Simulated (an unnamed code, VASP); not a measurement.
# Cross-check of BAs between VASP and the unnamed code

Aim: how closely do two programs agree when they are given the same cell, functional and k mesh? The cell is taken from a series of runs on this material, whose earlier steps may have relaxed, scaled, displaced or heated it; both programs get it as it stands.

Calculated with the unnamed code; plane waves, with VASP 6.6.1 beside it; PBE.

## (1) The starting structure

It takes space group I-4m2 (No. 119, tetragonal). The conventional cell has a = 3.265 Å, b = 3.265 Å, c = 4.901 Å, α = 90.00°, β = 90.00°, γ = 90.00°. B has 4 As at 2.04 Å nearest. Nearest to As lie 4 B at 2.04 Å. Farther neighbours are not listed.

Structure file:

```xyz
2
Lattice="0.0000 2.3085 2.4505 2.3085 0.0000 2.4505 2.3085 2.3085 0.0000" Properties=species:S:1:pos:R:3 pbc="T T T"
B     0.0000    0.0000    0.0000
As    3.4627    3.4627    3.6757
```

## (2) VASP: zone-centre phonons, PBE

Second derivatives magnify differences that forces hide, and they need a tight electronic threshold.

Lines of VASP's logs that name or quote its potential files are left out.

File INCAR:

```
SYSTEM = BAs
PREC = Accurate
ENCUT = 500
EDIFF = 1E-08
NELM = 120
ISMEAR = 0
SIGMA = 0.01
LREAL = .FALSE.
ALGO = Normal
GGA = PE
NBANDS = 10
LORBIT = 11
LWAVE = .FALSE.
LCHARG = .FALSE.
ISIF = 2
IBRION = 8
LEPSILON = .TRUE.
LASPH = .TRUE.
GGA_COMPAT = .FALSE.
EFERMI = MIDGAP
KPAR = 2
```

File POSCAR:

```
BAs
1.0
    0.0000000000      2.3084774510      2.4504965410
    2.3084774510      0.0000000000      2.4504965410
    2.3084774510      2.3084774510      0.0000000000
B As
1 1
Direct
    0.0000000000      0.0000000000      0.0000000000
    0.7500000000      0.7500000000      0.7500000000
```

File KPOINTS:

```
Automatic mesh
0
Gamma
12 12 12
0 0 0
```

The projector-augmented-wave data sets are B and As (PBE family, release 64).

Command:

```console
$ mpirun -np 2 vasp_std
```

Numbers of over 12 decimals in the logs are rounded to 6 here.

The program printed:

```text
[banner, memory and clock lines left out]
running    2 mpi-ranks, on    1 nodes
 distrk:  each k-point on    1 cores,    2 groups
 distr:  one band on    1 cores,    1 groups

 POSCAR found type information on POSCAR B As
 POSCAR found :  2 types and       2 ions
 LDA part: xc-table for (Slater+PW92), standard interpolation
 POSCAR, INCAR and KPOINTS ok, starting setup
 FFT: planning ... GRIDC
 FFT: planning ... GRID_SOFT
 FFT: planning ... GRID
 WAVECAR not read
 entering main loop
       N       E                     dE             d eps       ncg     rms          rms(c)
DAV:   1     0.119225286847E+02    0.11923E+02   -0.38259E+03  3260   0.690E+02
DAV:   2    -0.114493141566E+02   -0.23372E+02   -0.22507E+02  4610   0.107E+02
DAV:   3    -0.120334358308E+02   -0.58412E+00   -0.58312E+00  3834   0.167E+01
DAV:   4    -0.120349484194E+02   -0.15126E-02   -0.15125E-02  3952   0.940E-01
DAV:   5    -0.120349506076E+02   -0.21883E-05   -0.21882E-05  3874   0.356E-02    0.523E+00
DAV:   6    -0.113914201606E+02    0.64353E+00   -0.17784E+00  3520   0.598E+00    0.255E+00
DAV:   7    -0.113218709160E+02    0.69549E-01   -0.22774E-01  4020   0.251E+00    0.102E+00
DAV:   8    -0.113143783919E+02    0.74925E-02   -0.21896E-02  3558   0.896E-01    0.108E-01
DAV:   9    -0.113146836348E+02   -0.30524E-03   -0.70875E-04  3784   0.173E-01    0.631E-02
DAV:  10    -0.113148402726E+02   -0.15664E-03   -0.21596E-04  3620   0.954E-02    0.141E-02
DAV:  11    -0.113148447511E+02   -0.44784E-05   -0.47611E-06  4102   0.161E-02    0.122E-02
DAV:  12    -0.113148445337E+02    0.21741E-06   -0.25365E-06  3604   0.936E-03    0.360E-03
DAV:  13    -0.113148445928E+02   -0.59131E-07   -0.78074E-08  3974   0.194E-03    0.122E-03
DAV:  14    -0.113148447037E+02   -0.11090E-06   -0.13518E-08  3538   0.799E-04    0.116E-04
DAV:  15    -0.113148447091E+02   -0.53686E-08   -0.33167E-10  1980   0.146E-04
   1 F= -.11314845E+02 E0= -.11314845E+02  d E =0.000000E+00
 Linear response reoptimize wavefunctions to high precision
DAV:   1    -0.113148447005E+02    0.86026E-08   -0.83604E-11  2234   0.532E-05
DAV:   2    -0.113148447005E+02   -0.81855E-11   -0.26977E-12  1872   0.135E-05
 Linear response G [H, r] |phi>, progress :
  Direction:   1
       N       E                     dE             d eps       ncg     rms
RMM:   1    -0.437742744737E+02   -0.43774E+02   -0.24184E+01  8238   0.457E+01
RMM:   2    -0.347891365924E+02    0.89851E+01   -0.26983E+00  5384   0.107E+01
RMM:   3    -0.347910822753E+02   -0.19457E-02   -0.17850E-02  5672   0.849E-01
RMM:   4    -0.347913881994E+02   -0.30592E-03    0.10590E-04  5830   0.905E-02
RMM:   5    -0.347914178779E+02   -0.29679E-04    0.32311E-05  5817   0.103E-02
RMM:   6    -0.347914211645E+02   -0.32866E-05    0.28188E-06  5816   0.142E-03
RMM:   7    -0.347914213680E+02   -0.20343E-06   -0.15796E-06  5123   0.272E-04
RMM:   8    -0.347914213834E+02   -0.15444E-07   -0.19897E-06  4602   0.137E-04
RMM:   9    -0.347914213805E+02    0.28710E-08   -0.20368E-06  4156   0.126E-04
RMM:  10    -0.347914213560E+02    0.24573E-07   -0.25562E-06  3745   0.126E-04
RMM:  11    -0.347914212315E+02    0.12443E-06    0.20960E-06  3203   0.126E-04
 Linear response G [H, r] |phi>, progress :
  Direction:   2
       N       E                     dE             d eps       ncg     rms
RMM:   1    -0.351278865134E+02   -0.35128E+02    0.23359E+01  8147   0.431E+01
RMM:   2    -0.299460773864E+02    0.51818E+01   -0.19556E+00  5361   0.944E+00
RMM:   3    -0.299515133737E+02   -0.54360E-02   -0.17561E-02  5706   0.752E-01
RMM:   4    -0.299515341875E+02   -0.20814E-04   -0.16661E-04  5830   0.810E-02
RMM:   5    -0.299515377116E+02   -0.35241E-05    0.63015E-07  5845   0.947E-03
RMM:   6    -0.299515381339E+02   -0.42226E-06   -0.29911E-07  5763   0.132E-03
RMM:   7    -0.299515381746E+02   -0.40767E-07   -0.54102E-06  5085   0.264E-04
RMM:   8    -0.299515381818E+02   -0.71430E-08   -0.36107E-06  4619   0.136E-04
RMM:   9    -0.299515381763E+02    0.54882E-08   -0.40864E-06  4321   0.125E-04
RMM:  10    -0.299515381782E+02   -0.19221E-08   -0.26153E-06  3842   0.125E-04
RMM:  11    -0.299515381764E+02    0.18156E-08   -0.40368E-06  3353   0.125E-04
 Linear response G [H, r] |phi>, progress :
  Direction:   3
       N       E                     dE             d eps       ncg     rms
RMM:   1    -0.387417505399E+02   -0.38742E+02   -0.82405E+00  8073   0.434E+01
RMM:   2    -0.323482843533E+02    0.63935E+01   -0.20719E+00  5292   0.951E+00
RMM:   3    -0.323525167943E+02   -0.42324E-02   -0.15510E-02  5570   0.762E-01
RMM:   4    -0.323527159714E+02   -0.19918E-03    0.26780E-04  5730   0.803E-02
RMM:   5    -0.323527574874E+02   -0.41516E-04    0.34273E-05  5728   0.923E-03
RMM:   6    -0.323527604412E+02   -0.29538E-05    0.79855E-06  5689   0.126E-03
RMM:   7    -0.323527609565E+02   -0.51523E-06    0.53365E-06  4951   0.243E-04
RMM:   8    -0.323527609455E+02    0.10985E-07    0.31822E-06  4420   0.122E-04
[...]
RMM:   2    -0.518400033974E+00   -0.11614E-01   -0.47779E-03  5425   0.356E-01
RMM:   3    -0.518420119176E+00   -0.20085E-04   -0.25262E-05  5573   0.226E-02
RMM:   4    -0.518420291414E+00   -0.17224E-06   -0.16770E-07  5612   0.190E-03
RMM:   5    -0.518420292272E+00   -0.85792E-09   -0.18044E-09  5030   0.179E-04
[...]
RMM:  10    -0.650796014878E+00   -0.43689E-06    0.46304E-10 14809   0.787E-05    0.418E-06
 change of polarisation eV/A/(eV/A) component  2 :     0.234     1.208     0.020
 dielectric tensor                  component  2 :     1.621     9.367     0.138
 Linear response to external field, progress :
  Direction:   3
       N       E                     dE             d eps       ncg     rms          rms(c)
RMM:   1    -0.689900762644E+00   -0.68990E+00   -0.31997E+00 12642   0.301E+00
RMM:   2    -0.705233745076E+00   -0.15333E-01   -0.70607E-03  9166   0.396E-01    0.127E+00
RMM:   3    -0.696265036105E+00    0.89687E-02   -0.56545E-03  9413   0.450E-01    0.740E-01
RMM:   4    -0.727849011489E+00   -0.31584E-01   -0.82536E-03  9215   0.567E-01    0.805E-02
RMM:   5    -0.732921038505E+00   -0.50720E-02   -0.16918E-04  9460   0.878E-02    0.109E-02
RMM:   6    -0.733167363042E+00   -0.24632E-03   -0.22007E-06  9684   0.110E-02    0.587E-03
RMM:   7    -0.733373352011E+00   -0.20599E-03   -0.17653E-06  9414   0.101E-02    0.487E-04
RMM:   8    -0.733376293175E+00   -0.29412E-05   -0.71890E-09  9965   0.546E-04    0.146E-04
RMM:   9    -0.733375448528E+00    0.84465E-06   -0.16345E-09  8990   0.336E-04    0.257E-05
RMM:  10    -0.733375869703E+00   -0.42118E-06    0.26248E-10  8146   0.644E-05    0.615E-06
 change of polarisation eV/A/(eV/A) component  3 :     0.472     0.094     1.363
 dielectric tensor                  component  3 :     3.273     0.653    10.441
 Linear response DOF=           4
 Linear response progress:
  Degree of freedom:   1/  4
       N       E                     dE             d eps       ncg     rms          rms(c)
RMM:   1    -0.442357888146E-01   -0.44236E-01    0.65804E-04 22860   0.109E+00
RMM:   2    -0.413361264101E-01    0.28997E-02   -0.10518E-03 14968   0.213E-01    0.101E-01
RMM:   3    -0.414074507055E-01   -0.71324E-04   -0.13486E-04 15864   0.676E-02    0.532E-02
RMM:   4    -0.417238471913E-01   -0.31640E-03   -0.12486E-04 15410   0.643E-02    0.816E-03
RMM:   5    -0.417009892617E-01    0.22858E-04   -0.11850E-06 16428   0.940E-03    0.763E-04
RMM:   6    -0.416989959805E-01    0.19933E-05   -0.17663E-08 16416   0.899E-04    0.330E-04
RMM:   7    -0.416980350765E-01    0.96090E-06   -0.68029E-09 16603   0.421E-04    0.589E-05
RMM:   8    -0.416981934913E-01   -0.15841E-06   -0.32869E-09 16806   0.948E-05    0.169E-05
RMM:   9    -0.416981455858E-01    0.47905E-07   -0.19291E-09 17137   0.300E-05    0.427E-06
RMM:  10    -0.416981484156E-01   -0.28298E-08   -0.19086E-09 16353   0.106E-05    0.492E-07
 first order change of Fermi-energy   0.24471E-04
 force on displaced ion       1 direction 1 : -18.129  -0.000  -0.000
 Born effective charge ion    1 direction 1 :  -0.677   0.000   0.000
 Linear response progress:
  Degree of freedom:   2/  4
       N       E                     dE             d eps       ncg     rms          rms(c)
RMM:   1    -0.441952479888E-01   -0.44195E-01    0.60985E-03 13249   0.110E+00
RMM:   2    -0.414416729983E-01    0.27536E-02   -0.10456E-03  8825   0.215E-01    0.106E-01
RMM:   3    -0.415067138806E-01   -0.65041E-04   -0.15468E-04  9133   0.728E-02    0.559E-02
RMM:   4    -0.418426330311E-01   -0.33592E-03   -0.14886E-04  8955   0.697E-02    0.790E-03
RMM:   5    -0.418143963867E-01    0.28237E-04   -0.11789E-06  9496   0.938E-03    0.727E-04
RMM:   6    -0.418130456595E-01    0.13507E-05   -0.10067E-08  9483   0.833E-04    0.357E-04
RMM:   7    -0.418125818322E-01    0.46383E-06   -0.17971E-09  9639   0.348E-04    0.306E-05
RMM:   8    -0.418127280161E-01   -0.14618E-06   -0.77505E-10  9787   0.536E-05    0.138E-05
RMM:   9    -0.418127223904E-01    0.56257E-08   -0.27402E-09  9999   0.269E-05    0.336E-06
 first order change of Fermi-energy   0.36540E+01
 force on displaced ion       1 direction 3 :  -0.000  -0.000 -18.189
 Born effective charge ion    1 direction 3 :   0.000   0.000  -0.599
 Linear response progress:
  Degree of freedom:   3/  4
       N       E                     dE             d eps       ncg     rms          rms(c)
RMM:   1    -0.385468862712E-01   -0.38547E-01    0.26985E-02 23280   0.113E+00
RMM:   2    -0.362792917954E-01    0.22676E-02   -0.82476E-04 15278   0.209E-01    0.937E-02
RMM:   3    -0.361751774321E-01    0.10411E-03   -0.10342E-05 16323   0.283E-02    0.559E-02
RMM:   4    -0.362082261995E-01   -0.33049E-04   -0.22066E-05 15888   0.360E-02    0.352E-03
RMM:   5    -0.362053202493E-01    0.29060E-05   -0.42240E-08 16779   0.347E-03    0.828E-04
RMM:   6    -0.362023022822E-01    0.30180E-05   -0.74158E-09 16518   0.974E-04    0.209E-04
RMM:   7    -0.362006303396E-01    0.16719E-05   -0.38755E-09 16902   0.322E-04    0.389E-05
RMM:   8    -0.362005349237E-01    0.95416E-07   -0.40954E-09 17413   0.382E-05    0.232E-05
RMM:   9    -0.362006053628E-01   -0.70439E-07   -0.51976E-09 17095   0.318E-05    0.172E-06
RMM:  10    -0.362006031170E-01    0.22459E-08   -0.45845E-09 16305   0.554E-06    0.712E-07
 first order change of Fermi-energy  -0.11809E-05
 force on displaced ion       2 direction 1 : -18.127  -0.000   0.000
 Born effective charge ion    2 direction 1 :   0.671   0.000   0.000
 Linear response progress:
  Degree of freedom:   4/  4
       N       E                     dE             d eps       ncg     rms          rms(c)
RMM:   1    -0.388941043453E-01   -0.38894E-01    0.33556E-02 13239   0.115E+00
RMM:   2    -0.367858234717E-01    0.21083E-02   -0.84242E-04  8881   0.211E-01    0.101E-01
RMM:   3    -0.367119431398E-01    0.73880E-04    0.30238E-07  9471   0.286E-02    0.599E-02
RMM:   4    -0.368022993832E-01   -0.90356E-04   -0.17652E-05  9189   0.356E-02    0.360E-03
RMM:   5    -0.367920532779E-01    0.10246E-04    0.38855E-07  9777   0.336E-03    0.895E-04
RMM:   6    -0.367872329937E-01    0.48203E-05    0.80902E-08  9581   0.918E-04    0.194E-04
RMM:   7    -0.367864723023E-01    0.76069E-06    0.14649E-08  9913   0.269E-04    0.528E-05
RMM:   8    -0.367864277781E-01    0.44524E-07    0.15229E-09 10044   0.351E-05    0.252E-05
RMM:   9    -0.367864566886E-01   -0.28911E-07   -0.43164E-09 10010   0.289E-05    0.145E-06
RMM:  10    -0.367864603364E-01   -0.36478E-08   -0.81762E-09  9401   0.573E-06    0.735E-07
 first order change of Fermi-energy  -0.36534E+01
 force on displaced ion       2 direction 3 :   0.000   0.000 -18.190
 Born effective charge ion    2 direction 3 :   0.000   0.000   0.596
 Born effective charges drift removed
 Linear response finished
```

OUTCAR, selected parts (step 2):

```text
ion  position               nearest neighbor table
   1  0.000  0.000  0.000-   2 2.04   2 2.04   2 2.04   2 2.04
   2  0.750  0.750  0.750-   1 2.04   1 2.04   1 2.04   1 2.04

  LATTYP: Found a body centered tetragonal cell.
 ALAT       =     3.2646801196
 C/A-ratio  =     1.5012169347

 Subroutine GETGRP returns: Found  8 space group operations
 (whereof  8 operations were pure point group operations)

The static configuration has the point symmetry D_2d.

 Found    163 irreducible k-points:

   k-points           NKPTS =    163   k-points in BZ     NKDIM =    163   number of bands    NBANDS=     10

   dimension x,y,z NGX =    28 NGY =   28 NGZ =   24
   dimension x,y,z NGXF=    56 NGYF=   56 NGZF=   48

   ENCUT  =  500.0 eV  36.75 Ry    6.06 a.u.   6.14  6.14  5.95*2*pi/ulx,y,z

   NELECT =       8.0000    total number of electrons

 k-points in reciprocal lattice and weights: Automatic mesh
   0.00000000  0.00000000  0.00000000       0.001
   0.08333333 -0.00000000  0.00000000       0.005
   0.16666667  0.00000000  0.00000000       0.005
   0.25000000  0.00000000  0.00000000       0.005
   0.33333333  0.00000000  0.00000000       0.005
   0.41666667  0.00000000  0.00000000       0.005
   0.50000000  0.00000000  0.00000000       0.002
   0.08333333  0.08333333  0.00000000       0.001
   0.16666667  0.08333333  0.00000000       0.005
[...]
-0.33333333  0.16666667  0.50000000       0.002
  -0.25000000  0.25000000  0.50000000       0.001

 average (electrostatic) potential at core
       1 -26.2543       2 -48.3317

  Total        2.4131691      2.4131691      0.1402945      0.0000000     -0.0000000     -0.0000000
  in kB      148.0345131    148.0345131      8.6062847      0.0000000     -0.0000000     -0.0000000
  external PRESSURE =     101.5584370 kB  Pullay stress =       0.0000000 kB

  energy-cutoff  :      500.00
  volume of cell :       26.12
      direct lattice vectors                 reciprocal lattice vectors
     0.000000000  2.308477451  2.450496541    -0.216592976  0.216592976  0.204040280
     2.308477451  0.000000000  2.450496541     0.216592976 -0.216592976  0.204040280
     2.308477451  2.308477451  0.000000000     0.216592976  0.216592976 -0.204040280

 POSITION                                       TOTAL-FORCE (eV/Angst)
 -----------------------------------------------------------------------------------
      0.00000      0.00000      0.00000         0.000000      0.000000      0.000000
      3.46272      3.46272      3.67574        -0.000000     -0.000000      0.000000
 -----------------------------------------------------------------------------------
    total drift:                                0.000000      0.000000     -0.000000

 MACROSCOPIC STATIC DIELECTRIC TENSOR (including local field effects in DFT)
 ------------------------------------------------------
           9.366631     0.000000     0.000000
           0.000000     9.366631     0.000000
           0.000000     0.000000    10.441422
 ------------------------------------------------------

 PIEZOELECTRIC TENSOR (including local field effects)  for field in x, y, z        (C/m^2)
          XX          YY          ZZ          XY          YZ          ZX
  --------------------------------------------------------------------------------
  x     0.00000     0.00000     0.00000     0.00000    -0.17200     0.00000
  y    -0.00000    -0.00000     0.00000     0.00000     0.00000    -0.17200
  z     0.00000     0.00000     0.00000    -0.09312     0.00000     0.00000

 BORN EFFECTIVE CHARGES (including local field effects) (in |e|, cummulative output)
 ---------------------------------------------------------------------------------
 ion    1
    1    -0.67288     0.00000     0.00000
    2     0.00000    -0.67288     0.00000
    3     0.00000     0.00000    -0.59757
 ion    2
    1     0.67288    -0.00000     0.00000
    2     0.00000     0.67288     0.00000
    3     0.00000     0.00000     0.59757

 Eigenvectors and eigenvalues of the dynamical matrix
 ----------------------------------------------------

   1 f  =   21.691522 THz   136.291851 2PiTHz  723.551286 cm-1    89.708886 meV
             X         Y         Z           dx          dy          dz
      0.000000  0.000000  0.000000     0.000000    0.000000    0.934820
      3.462716  3.462716  3.675745     0.000000    0.000000   -0.355122

   2 f  =   21.655380 THz   136.064767 2PiTHz  722.345730 cm-1    89.559416 meV
             X         Y         Z           dx          dy          dz
      0.000000  0.000000  0.000000     0.934831    0.000000    0.000000
      3.462716  3.462716  3.675745    -0.355094    0.000000    0.000000

   3 f  =   21.655380 THz   136.064767 2PiTHz  722.345730 cm-1    89.559416 meV
             X         Y         Z           dx          dy          dz
      0.000000  0.000000  0.000000     0.000000    0.934831    0.000000
      3.462716  3.462716  3.675745     0.000000   -0.355094    0.000000

   4 f/i=    0.000298 THz     0.001869 2PiTHz    0.009924 cm-1     0.001230 meV
             X         Y         Z           dx          dy          dz
      0.000000  0.000000  0.000000    -0.355094    0.000000    0.000000
      3.462716  3.462716  3.675745    -0.934831    0.000000    0.000000

   5 f/i=    0.000298 THz     0.001869 2PiTHz    0.009924 cm-1     0.001230 meV
             X         Y         Z           dx          dy          dz
      0.000000  0.000000  0.000000     0.000000   -0.355094    0.000000
      3.462716  3.462716  3.675745     0.000000   -0.934831    0.000000

   6 f/i=    0.000345 THz     0.002170 2PiTHz    0.011519 cm-1     0.001428 meV
             X         Y         Z           dx          dy          dz
      0.000000  0.000000  0.000000     0.000000    0.000000   -0.355122
      3.462716  3.462716  3.675745     0.000000    0.000000   -0.934820

 MACROSCOPIC STATIC DIELECTRIC TENSOR IONIC CONTRIBUTION
 ------------------------------------------------------
           0.173046     0.000000    -0.000000
           0.000000     0.173046    -0.000000
          -0.000000    -0.000000     0.136017
 ------------------------------------------------------

 ELASTIC MODULI CONTR FROM IONIC RELAXATION (kBar)
 Direction    XX          YY          ZZ          XY          YZ          ZX
 --------------------------------------------------------------------------------
 XX           0.0000      0.0000      0.0000      0.0000      0.0000      0.0000
 YY           0.0000      0.0000      0.0000      0.0000      0.0000      0.0000
 ZZ           0.0000      0.0000      0.0000      0.0000      0.0000      0.0000
 XY           0.0000      0.0000      0.0000   -261.7443      0.0000      0.0000
 YZ           0.0000      0.0000      0.0000      0.0000   -295.1413     -0.0000
 ZX           0.0000      0.0000      0.0000      0.0000     -0.0000   -289.0679
 --------------------------------------------------------------------------------

 PIEZOELECTRIC TENSOR IONIC CONTR  for field in x, y, z        (C/m^2)
          XX          YY          ZZ          XY          YZ          ZX
  --------------------------------------------------------------------------------
  x     0.00000     0.00000     0.00000    -0.00000     0.21265     0.00000
  y     0.00000     0.00000     0.00000    -0.00000     0.00000     0.21045
  z     0.00000     0.00000     0.00000     0.17754    -0.00000    -0.00000
```

[end of part 1 of 2]

[Lines on the potential files, build, host, timing and source positions are cut from VASP's logs without a mark.]

[Logs are printed without paths, hosts, clocks, repeated set-up lines and the standing remarks that a program may print on its own settings, such as how far it seeks lower states.]

[Hosts, paths, dates, database ids (printed as entryN), source tags and the programs' standing remarks are cut or masked in the printed files.]

[VASP runs that did not converge can be left out without a line of their own.]
